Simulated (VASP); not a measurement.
TlSn in VASP: convergence with vacuum

Input of the first run (vacuum 4); the others differ in this setting and in those tied to it:

INCAR

```
SYSTEM = TlSn
PREC     = Accurate       ! precision mode
ENCUT    = 520            ! plane-wave cutoff, eV
EDIFF    = 1E-6           ! SCF threshold, eV
ISMEAR   = 0              ! smearing method
SIGMA    = 0.02           ! smearing width, eV
LREAL    = .False.        ! projectors in reciprocal space
LASPH    = .True.         ! aspherical terms in the spheres
NELM     = 60             ! most SCF steps
ALGO     = Fast           ! electronic algorithm
ISIF     = 2              ! what is computed and relaxed
LWAVE    = .False.        ! write WAVECAR
LCHARG   = .False.        ! write CHGCAR
LDIPOL   = .True.       
IDIPOL   = 3            
DIPOL    = 0.5 0.5 0.500
GGA      = PS             ! functional
```

KPOINTS

```
Automatic mesh
0
Gamma
  7 7 1
  0 0 0
```

The input POSCAR:

```
TlSn
1.0
    3.6147298654      0.0000000000      0.0000000000
    0.0000000000      3.6147298654      0.0000000000
    0.0000000000      0.0000000000     14.9375000000
Sn Tl
3 3
Direct
    0.5000000000      0.5000000000      0.1338912134
    0.5000000000      0.5000000000      0.4267782427
    0.5000000000      0.5000000000      0.7196652720
    0.0000000000      0.0000000000      0.2803347280
    0.0000000000      0.0000000000      0.5732217573
    0.0000000000      0.0000000000      0.8661087866
```

Potentials or basis: VASP PAW PBE potentials, release 64 (Sn_d, Tl_d).

The run is started by

```console
$ cat potpaw_PBE.64/Sn_d/POTCAR potpaw_PBE.64/Tl_d/POTCAR > POTCAR
$ mpirun -np 1 vasp_std > vasp.out
```

Hardware: 1 thread of Intel(R) Xeon(R) Platinum 8488C (Sapphire Rapids), with other jobs on the host.

The values tried are 4, 6, 8, 10, 12, 15, 20, loosest first. From which on does the largest force stay within 0.005 eV/Å of the tightest run that finished?

From 8 on.

```csv
vacuum,"energy less the tightest run, at zero smearing (meV/atom)",largest force (eV/Å),SCF cycles,CPU time (s),peak memory (GiB)
4,-15.80,0.344,16,90,0.32
6,1.57,0.150,18,130,0.34
8,0.24,0.141,18,140,0.36
10,0.06,0.142,19,170,0.4
12,0.00,0.142,22,220,0.41
15,0.01,0.142,24,280,0.46
20,0.00,0.142,24,350,0.51
```

Against the tightest run, the energy stays within 1 meV/atom from 8 on. The tightest run that finished is the yardstick and may itself not be fully converged.

Caveat, for the tightest run too: the PAW data sets were made with another functional, which shifts forces and pressure a little. The run has no spin-orbit coupling, so splittings on Tl are missing.
